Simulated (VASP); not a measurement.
**CrTe: how cutoff and mesh change the moments**

How far do the magnetic moments of CrTe depend on cutoff and mesh? The starting structure is a measured crystal structure from the Crystallography Open Database. The reference starts from ferromagnetic moments.

Method: Kohn-Sham DFT with plane waves and PAW; PBEsol, in VASP 6.6.1.

### Step 1. Set-up

It takes space group P6_3/mmc (No. 194, hexagonal). Conventional cell: a = 3.981 Å, b = 3.981 Å, c = 6.211 Å, α = 90.00°, β = 90.00°, γ = 120.00°. Te has 6 Cr at 2.77 Å nearest. Nearest to Cr lie 6 Te at 2.77 Å and 2 Cr at 3.11 Å. Farther neighbours and most contacts between anions are not listed.

### Step 2. Reference run

Input file INCAR:

```
SYSTEM = CrTe
PREC = Accurate
ENCUT = 400
EDIFF = 1E-06
NELM = 150
ISMEAR = 1
SIGMA = 0.15
LREAL = .FALSE.
ALGO = Normal
GGA = PS
NBANDS = 26
ISPIN = 2
MAGMOM = 0 0 3 3
LMAXMIX = 4
LORBIT = 11
LWAVE = .FALSE.
LCHARG = .FALSE.
KPAR = 4
```

Input file POSCAR:

```
CrTe
1.0
    3.9810000000      0.0000000000      0.0000000000
   -1.9905000000      3.4476471325      0.0000000000
    0.0000000000      0.0000000000      6.2110000000
Te Cr
2 2
Direct
    0.6666666667      0.3333333333      0.7500000000
    0.3333333333      0.6666666667      0.2500000000
    0.0000000000      0.0000000000      0.5000000000
    0.0000000000      0.0000000000      0.0000000000
```

Input file KPOINTS:

```
Automatic mesh
0
Gamma
10 10 6
0 0 0
```

PAW data sets: Te and Cr_pv (PBE family, release 64).

The run is started by

```
mpirun -np 4 vasp_std
```

Log:

```text
[banner, memory and clock lines left out]
running    4 mpi-ranks, on    1 nodes
 distrk:  each k-point on    1 cores,    4 groups
 distr:  one band on    1 cores,    1 groups

 POSCAR found type information on POSCAR TeCr
 POSCAR found :  2 types and       4 ions
|                                                                             |
|               ----> ADVICE to this user running VASP <----                  |
|                                                                             |
|     You enforced a specific xc type in the INCAR file but a different       |
|     [... a line on the potential file left out ...]
|     I HOPE YOU KNOW WHAT YOU ARE DOING!                                     |
|                                                                             |

 LDA part: xc-table for (Slater+PW92), standard interpolation
 POSCAR, INCAR and KPOINTS ok, starting setup
 FFT: planning ... GRIDC
 FFT: planning ... GRID_SOFT
 FFT: planning ... GRID
 WAVECAR not read
 entering main loop
       N       E                     dE             d eps       ncg     rms          rms(c)
DAV:   1     0.270958854549E+03    0.27096E+03   -0.16476E+04  6776   0.110E+03
DAV:   2    -0.114211845481E+02   -0.28238E+03   -0.27241E+03  6028   0.330E+02
DAV:   3    -0.278472770232E+02   -0.16426E+02   -0.15940E+02  7168   0.809E+01
DAV:   4    -0.282862642507E+02   -0.43899E+00   -0.43723E+00  6822   0.122E+01
DAV:   5    -0.283001241070E+02   -0.13860E-01   -0.13857E-01  7942   0.222E+00    0.134E+01
DAV:   6    -0.280224265858E+02    0.27770E+00   -0.18927E+01  6650   0.359E+01    0.129E+01
DAV:   7    -0.272208580411E+02    0.80157E+00   -0.41390E+00  6434   0.203E+01    0.522E+00
DAV:   8    -0.272725819000E+02   -0.51724E-01   -0.29309E-01  6352   0.249E+00    0.341E+00
DAV:   9    -0.272743246221E+02   -0.17427E-02   -0.27851E-02  6780   0.997E-01    0.152E+00
DAV:  10    -0.272781090733E+02   -0.37845E-02   -0.68219E-03  6574   0.630E-01    0.920E-01
DAV:  11    -0.272778748944E+02    0.23418E-03   -0.47433E-03  6932   0.429E-01    0.358E-01
DAV:  12    -0.272781010850E+02   -0.22619E-03   -0.45952E-04  6288   0.136E-01    0.135E-01
DAV:  13    -0.272781068740E+02   -0.57890E-05   -0.53854E-05  7702   0.537E-02    0.362E-02
DAV:  14    -0.272781091450E+02   -0.22711E-05   -0.11079E-05  6446   0.176E-02    0.118E-02
DAV:  15    -0.272781091476E+02   -0.25530E-08   -0.30902E-06  4242   0.143E-02
   1 F= -.27278109E+02 E0= -.27276958E+02  d E =-.345241E-02  mag=     7.1220
```

Wall time 40 s (4 MPI ranks of AMD EPYC 9R14 (Zen 4), shared host); peak memory 1.1 GiB; 2.6 min of CPU time.

The logs omit lines about the potential files and the build; timing stands in the text.

OUTCAR, selected parts (step 2):

```text
ion  position               nearest neighbor table
   1  0.667  0.333  0.750-   3 2.77   4 2.77   3 2.77   4 2.77   3 2.77   4 2.77
   2  0.333  0.667  0.250-   3 2.77   4 2.77   3 2.77   4 2.77   3 2.77   4 2.77
   3  0.000  0.000  0.500-   1 2.77   2 2.77   1 2.77   2 2.77   1 2.77   2 2.77   4 3.11   4 3.11

  LATTYP: Found a hexagonal cell.
 ALAT       =     3.9810000000
 C/A-ratio  =     1.5601607636

 Subroutine GETGRP returns: Found 24 space group operations
 (whereof 12 operations were pure point group operations)

The static configuration has the point symmetry D_3d.
 The point group associated with its full space group is D_6h.

 Found     56 irreducible k-points:

   k-points           NKPTS =     56   k-points in BZ     NKDIM =     56   number of bands    NBANDS=     26

   dimension x,y,z NGX =    28 NGY =   28 NGZ =   42
   dimension x,y,z NGXF=    56 NGYF=   56 NGZF=   84

   ENCUT  =  400.0 eV  29.40 Ry    5.42 a.u.   6.49  6.49 10.13*2*pi/ulx,y,z

   NELECT =      36.0000    total number of electrons

 k-points in reciprocal lattice and weights: Automatic mesh
   0.00000000  0.00000000  0.00000000       0.002
   0.10000000  0.00000000  0.00000000       0.010
   0.20000000  0.00000000  0.00000000       0.010
   0.30000000  0.00000000  0.00000000       0.010
   0.40000000  0.00000000  0.00000000       0.010
   0.50000000  0.00000000  0.00000000       0.005
   0.10000000  0.10000000  0.00000000       0.010
   0.20000000  0.10000000  0.00000000       0.020
   0.30000000  0.10000000  0.00000000       0.020
[...]
0.40000000  0.20000000  0.50000000       0.010
   0.30000000  0.30000000  0.50000000       0.010

 average (electrostatic) potential at core
       1 -86.2057       2 -86.2057       3 -67.3330       4 -67.3330

 E-fermi :   8.6810

 spin component 1
 k-point     1 :       0.0000    0.0000    0.0000
  band No.  band energies     occupation
    ...
     18       7.5033      1.00000
     19       7.6344      1.00000
     20       7.6344      1.00000
     21       8.2484      1.00018
     22       8.5681      0.97691
     23      10.6993     -0.00000
     24      10.6993     -0.00000
     25      11.0606     -0.00000
     26      11.8436      0.00000

 k-point     2 :       0.1000    0.0000    0.0000
  band No.  band energies     occupation
    ...
     18       7.4030      1.00000
     19       7.5004      1.00000
     20       7.7136      1.00000
     21       8.5465      1.01084
     22       8.6743      0.53791
     23       9.9188     -0.00000
     24      10.5738     -0.00000
     25      11.8744      0.00000
     26      12.5517      0.00000

 k-point     3 :       0.2000    0.0000    0.0000
  band No.  band energies     occupation
    ...
     17       7.2311      1.00000
     18       7.3120      1.00000
     19       7.4937      1.00000
     20       7.6915      1.00000
     21       8.4636      1.02983
     22       9.1509     -0.00004
     23       9.3173     -0.00000
     24      10.4917     -0.00000
     25      12.1270      0.00000
     26      13.3204      0.00000

 k-point     4 :       0.3000    0.0000    0.0000
  band No.  band energies     occupation
    ...
     18       7.2381      1.00000
     19       7.4672      1.00000
     20       7.4888      1.00000
     21       8.2418      1.00014
     22       8.6234      0.79979
     23       9.5975     -0.00000
     24      10.6063     -0.00000
     25      11.9649      0.00000
     26      12.5140      0.00000

 k-point     5 :       0.4000    0.0000    0.0000
  band No.  band energies     occupation
    ...
     18       7.2032      1.00000
     19       7.2261      1.00000
     20       7.4924      1.00000
     21       7.8416      1.00000
     22       8.4152      1.01554
     23       9.4619     -0.00000
     24      10.7568     -0.00000
     25      11.8106      0.00000
     26      12.5022      0.00000

 k-point     6 :       0.5000    0.0000    0.0000
  band No.  band energies     occupation
    ...
     18       7.1884      1.00000
     19       7.2489      1.00000
     20       7.4989      1.00000
     21       7.6119      1.00000
     22       8.3858      1.00886
     23       9.3807     -0.00000
     24      10.8185     -0.00000
     25      11.7398      0.00000
     26      12.3245      0.00000

  Total        0.1626134      0.1626134     -1.1941633      0.0000000      0.0000000      0.0000000
  in kB        3.0562611      3.0562611    -22.4438718      0.0000000      0.0000000      0.0000000
  external PRESSURE =      -5.4437832 kB  Pullay stress =       0.0000000 kB

  energy-cutoff  :      400.00
  volume of cell :       85.25
      direct lattice vectors                 reciprocal lattice vectors
     3.981000000  0.000000000  0.000000000     0.251193168  0.145026443  0.000000000
    -1.990500000  3.447647133  0.000000000     0.000000000  0.290052886  0.000000000
     0.000000000  0.000000000  6.211000000     0.000000000  0.000000000  0.161004669

 POSITION                                       TOTAL-FORCE (eV/Angst)
 -----------------------------------------------------------------------------------
      1.99050      1.14922      4.65825         0.000000      0.000000      0.000000
     -0.00000      2.29843      1.55275         0.000000     -0.000000      0.000000
      0.00000      0.00000      3.10550        -0.000000     -0.000000      0.000000
      0.00000      0.00000      0.00000        -0.000000     -0.000000      0.000000
 -----------------------------------------------------------------------------------
    total drift:                               -0.000000      0.000000      0.000000

  FREE ENERGIE OF THE ION-ELECTRON SYSTEM (eV)
  ---------------------------------------------------
  free  energy   TOTEN  =       -27.2781091476 eV

  energy  without entropy=      -27.2746567393  energy(sigma->0) =      -27.27695834

 total charge
# of ion       s       p       d       tot
------------------------------------------
    1        1.352   2.042   0.062   3.455
    2        1.352   2.042   0.062   3.455
    3        0.233   6.190   4.208  10.632
    4        0.233   6.190   4.208  10.632
--------------------------------------------------
tot          3.170  16.463   8.541  28.174

 magnetization (x)
# of ion       s       p       d       tot
------------------------------------------
    1        0.006  -0.126   0.024  -0.097
    2        0.006  -0.126   0.024  -0.097
    3        0.040   0.033   3.282   3.355
    4        0.040   0.033   3.282   3.355
--------------------------------------------------
tot          0.091  -0.185   6.610   6.516

[... 6 further parts left out ...]
```

The PAW data sets were made with PBE, which is usual practice but a small mismatch for other functionals.

Reference: the moments inside the Cr spheres have a mean size of 3.35 μB, and the cell carries 7.12 μB, with no gap.

### Step 3. Run with a 6×6×3 mesh

Against step 2 the input has a 6×6×3 mesh.

INCAR is that of step 2.

POSCAR is that of step 2.

Input file KPOINTS:

```
Automatic mesh
0
Gamma
6 6 3
0 0 0
```

The run is started by

```
mpirun -np 4 vasp_std
```

Log:

```text
[banner, memory and clock lines left out]
running    4 mpi-ranks, on    1 nodes
[...]
[... a notice as in an earlier step ...]

 LDA part: xc-table for (Slater+PW92), standard interpolation
 POSCAR, INCAR and KPOINTS ok, starting setup
[...]
entering main loop
       N       E                     dE             d eps       ncg     rms          rms(c)
DAV:   1     0.269110871720E+03    0.26911E+03   -0.16472E+04  1672   0.110E+03
DAV:   2    -0.110766451606E+02   -0.28019E+03   -0.27102E+03  1500   0.332E+02
DAV:   3    -0.278100154454E+02   -0.16733E+02   -0.16220E+02  1806   0.814E+01
DAV:   4    -0.282786392949E+02   -0.46862E+00   -0.46673E+00  1744   0.125E+01
[...]
DAV:  12    -0.272986676533E+02   -0.16576E-03   -0.46902E-04  1562   0.141E-01    0.967E-02
DAV:  13    -0.272986860728E+02   -0.18420E-04   -0.54118E-05  1858   0.512E-02    0.235E-02
DAV:  14    -0.272986869091E+02   -0.83626E-06   -0.77526E-06  1658   0.133E-02
   1 F= -.27298687E+02 E0= -.27300220E+02  d E =0.460006E-02  mag=     7.2321
```

It took 14 s on 4 MPI ranks; peak memory 0.78 GiB.

Parts of OUTCAR (step 3):

```text
  Total        0.2672718      0.2672718     -0.8461023      0.0000000      0.0000000      0.0000000
  in kB        5.0232784      5.0232784    -15.9021903      0.0000000      0.0000000      0.0000000
  external PRESSURE =      -1.9518778 kB  Pullay stress =       0.0000000 kB

 POSITION                                       TOTAL-FORCE (eV/Angst)
 -----------------------------------------------------------------------------------
      1.99050      1.14922      4.65825        -0.000000     -0.000000      0.000000
     -0.00000      2.29843      1.55275         0.000000      0.000000      0.000000
      0.00000      0.00000      3.10550        -0.000000     -0.000000      0.000000
      0.00000      0.00000      0.00000        -0.000000     -0.000000      0.000000
 -----------------------------------------------------------------------------------
    total drift:                               -0.000000      0.000000      0.000000

  FREE ENERGIE OF THE ION-ELECTRON SYSTEM (eV)
  ---------------------------------------------------
  free  energy   TOTEN  =       -27.2986869091 eV

  energy  without entropy=      -27.3032869691  energy(sigma->0) =      -27.30022026

 magnetization (x)
# of ion       s       p       d       tot
------------------------------------------
    1        0.007  -0.130   0.025  -0.098
    2        0.007  -0.130   0.025  -0.098
    3        0.041   0.034   3.324   3.399
    4        0.041   0.034   3.324   3.399
--------------------------------------------------
tot          0.096  -0.191   6.697   6.601

[... 1 part as in an earlier step ...]

[... 2 further parts left out ...]
[key lines of the parts left out:]
E-fermi :   8.6344
```

A 6×6×3 mesh: the moments inside the Cr spheres have a mean size of 3.40 μB, and the cell carries 7.23 μB, with no gap.

### Step 4. Run with a 14×14×8 mesh

Against step 2 the input has a 14×14×8 mesh.

INCAR is that of step 3.

POSCAR is that of step 3.

Input file KPOINTS:

```
Automatic mesh
0
Gamma
14 14 8
0 0 0
```

The run is started by

```
mpirun -np 4 vasp_std
```

Log:

```text
[... set-up lines as in an earlier step ...]
 entering main loop
       N       E                     dE             d eps       ncg     rms          rms(c)
DAV:   1     0.270452752466E+03    0.27045E+03   -0.16374E+04 14368   0.110E+03
DAV:   2    -0.116857431178E+02   -0.28214E+03   -0.27243E+03 12852   0.332E+02
DAV:   3    -0.278500643392E+02   -0.16164E+02   -0.15721E+02 15458   0.811E+01
DAV:   4    -0.282856770317E+02   -0.43561E+00   -0.43375E+00 14604   0.122E+01
[...]
DAV:  13    -0.272796016980E+02   -0.63212E-05   -0.51446E-05 16374   0.529E-02    0.341E-02
DAV:  14    -0.272796032116E+02   -0.15136E-05   -0.11774E-05 14074   0.184E-02    0.124E-02
DAV:  15    -0.272796031445E+02    0.67106E-07   -0.32233E-06  9068   0.144E-02
   1 F= -.27279603E+02 E0= -.27279424E+02  d E =-.536692E-03  mag=     7.1380
```

Elapsed: 83 s, on 4 MPI ranks; peak memory 1.5 GiB; 5.5 min of CPU time.

Parts of OUTCAR (step 4):

```text
  Total        0.1898817      0.1898817     -1.1762203      0.0000000      0.0000000      0.0000000
  in kB        3.5687592      3.5687592    -22.1066404      0.0000000      0.0000000      0.0000000
  external PRESSURE =      -4.9897074 kB  Pullay stress =       0.0000000 kB

 POSITION                                       TOTAL-FORCE (eV/Angst)
 -----------------------------------------------------------------------------------
      1.99050      1.14922      4.65825         0.000000     -0.000000      0.000000
     -0.00000      2.29843      1.55275        -0.000000      0.000000      0.000000
      0.00000      0.00000      3.10550        -0.000000      0.000000      0.000000
      0.00000      0.00000      0.00000        -0.000000      0.000000      0.000000
 -----------------------------------------------------------------------------------
    total drift:                               -0.000000      0.000000      0.000000

  FREE ENERGIE OF THE ION-ELECTRON SYSTEM (eV)
  ---------------------------------------------------
  free  energy   TOTEN  =       -27.2796031445 eV

  energy  without entropy=      -27.2790664520  energy(sigma->0) =      -27.27942425

 magnetization (x)
# of ion       s       p       d       tot
------------------------------------------
    1        0.005  -0.124   0.024  -0.095
    2        0.005  -0.124   0.024  -0.095
    3        0.040   0.034   3.284   3.358
    4        0.040   0.034   3.284   3.358
--------------------------------------------------
tot          0.092  -0.181   6.616   6.527

[... 1 part as in an earlier step ...]

[... 2 further parts left out ...]
[key lines of the parts left out:]
E-fermi :   8.6578
```

A 14×14×8 mesh: the moments inside the Cr spheres have a mean size of 3.36 μB, and the cell carries 7.14 μB, with no gap.

### Step 5. Run with a cutoff of 550 eV

Against step 2 the input has ENCUT = 550.

Changes to INCAR since step 4:

```diff
@@ -2,3 +2,3 @@
 PREC = Accurate
-ENCUT = 400
+ENCUT = 550
 EDIFF = 1E-06
```

POSCAR is that of step 4.

Input file KPOINTS:

```
Automatic mesh
0
Gamma
10 10 6
0 0 0
```

The run is started by

```
mpirun -np 4 vasp_std
```

Log:

```text
[... set-up lines as in an earlier step ...]
 entering main loop
       N       E                     dE             d eps       ncg     rms          rms(c)
DAV:   1     0.328457925070E+03    0.32846E+03   -0.19077E+04  6152   0.140E+03
DAV:   2    -0.806207395120E+01   -0.33652E+03   -0.32598E+03  5876   0.381E+02
DAV:   3    -0.277189725823E+02   -0.19657E+02   -0.19075E+02  7128   0.941E+01
DAV:   4    -0.282834676322E+02   -0.56450E+00   -0.56223E+00  6828   0.141E+01
[...]
DAV:  13    -0.272794893623E+02   -0.38729E-05   -0.53558E-05  7750   0.539E-02    0.368E-02
DAV:  14    -0.272794889093E+02    0.45292E-06   -0.10744E-05  6448   0.176E-02    0.119E-02
DAV:  15    -0.272794883431E+02    0.56629E-06   -0.30250E-06  4224   0.144E-02
   1 F= -.27279488E+02 E0= -.27278337E+02  d E =-.345387E-02  mag=     7.1223
```

Wall time 55 s (4 MPI ranks); peak memory 1.4 GiB; 3.6 min of CPU time.

Parts of OUTCAR (step 5):

```text
  Total        0.4016647      0.4016647     -0.9508055      0.0000000      0.0000000      0.0000000
  in kB        7.5491447      7.5491447    -17.8700487      0.0000000      0.0000000      0.0000000
  external PRESSURE =      -0.9239198 kB  Pullay stress =       0.0000000 kB

 POSITION                                       TOTAL-FORCE (eV/Angst)
 -----------------------------------------------------------------------------------
      1.99050      1.14922      4.65825        -0.000000      0.000000      0.000000
     -0.00000      2.29843      1.55275         0.000000     -0.000000      0.000000
      0.00000      0.00000      3.10550        -0.000000      0.000000      0.000000
      0.00000      0.00000      0.00000        -0.000000      0.000000      0.000000
 -----------------------------------------------------------------------------------
    total drift:                               -0.000000      0.000000      0.000000

  FREE ENERGIE OF THE ION-ELECTRON SYSTEM (eV)
  ---------------------------------------------------
  free  energy   TOTEN  =       -27.2794883431 eV

  energy  without entropy=      -27.2760344686  energy(sigma->0) =      -27.27833705

 magnetization (x)
# of ion       s       p       d       tot
------------------------------------------
    1        0.006  -0.126   0.024  -0.097
    2        0.006  -0.126   0.024  -0.097
    3        0.040   0.034   3.282   3.356
    4        0.040   0.034   3.282   3.356
--------------------------------------------------
tot          0.091  -0.185   6.611   6.517

[... 1 part as in an earlier step ...]

[... 2 further parts left out ...]
[key lines of the parts left out:]
E-fermi :   8.6802
```

A cutoff of 550 eV: the moments inside the Cr spheres have a mean size of 3.36 μB, and the cell carries 7.12 μB, with no gap.

### Step 6. The runs compared

| run | mean size of the moment on Cr (μB) | cell (μB) | gap on the mesh (eV) | core minutes |
| --- | --- | --- | --- | --- |
| reference | 3.35 | 7.12 | none | 2.67 |
| a 6×6×3 mesh | 3.4 | 7.23 | none | 0.947 |
| a 14×14×8 mesh | 3.36 | 7.14 | none | 5.53 |
| a cutoff of 550 eV | 3.36 | 7.12 | none | 3.67 |

Core minutes are wall time times ranks of the run shown, on a shared host.

### Step 7. What came out

```yaml
mean_size_of_the_moment_on_cr_reference: 3.35 μB
mean_size_of_the_moment_on_cr_a_6x6x3_mesh: 3.40 μB
mean_size_of_the_moment_on_cr_a_14x14x8_mesh: 3.36 μB
mean_size_of_the_moment_on_cr_a_cutoff_of_550_ev: 3.36 μB
```

In words: The Cr moment is 3.35 μB in the reference and moves most with a 6×6×3 mesh, by +0.044 μB. On finer settings it changes by +0.003 μB with a 14×14×8 mesh and +0.001 μB with a cutoff of 550 eV. The functional and the magnetic order aren't tested here. Further runs on this material are not shown.

[Lines on the potential files, build, host, timing and source positions are cut from VASP's logs without a mark.]

[Logs are printed without paths, hosts, clocks, repeated set-up lines and the standing remarks that a program may print on its own settings, such as how far it seeks lower states.]

[Hosts, paths, dates, database ids (printed as entryN), source tags and the programs' standing remarks are cut or masked in the printed files.]
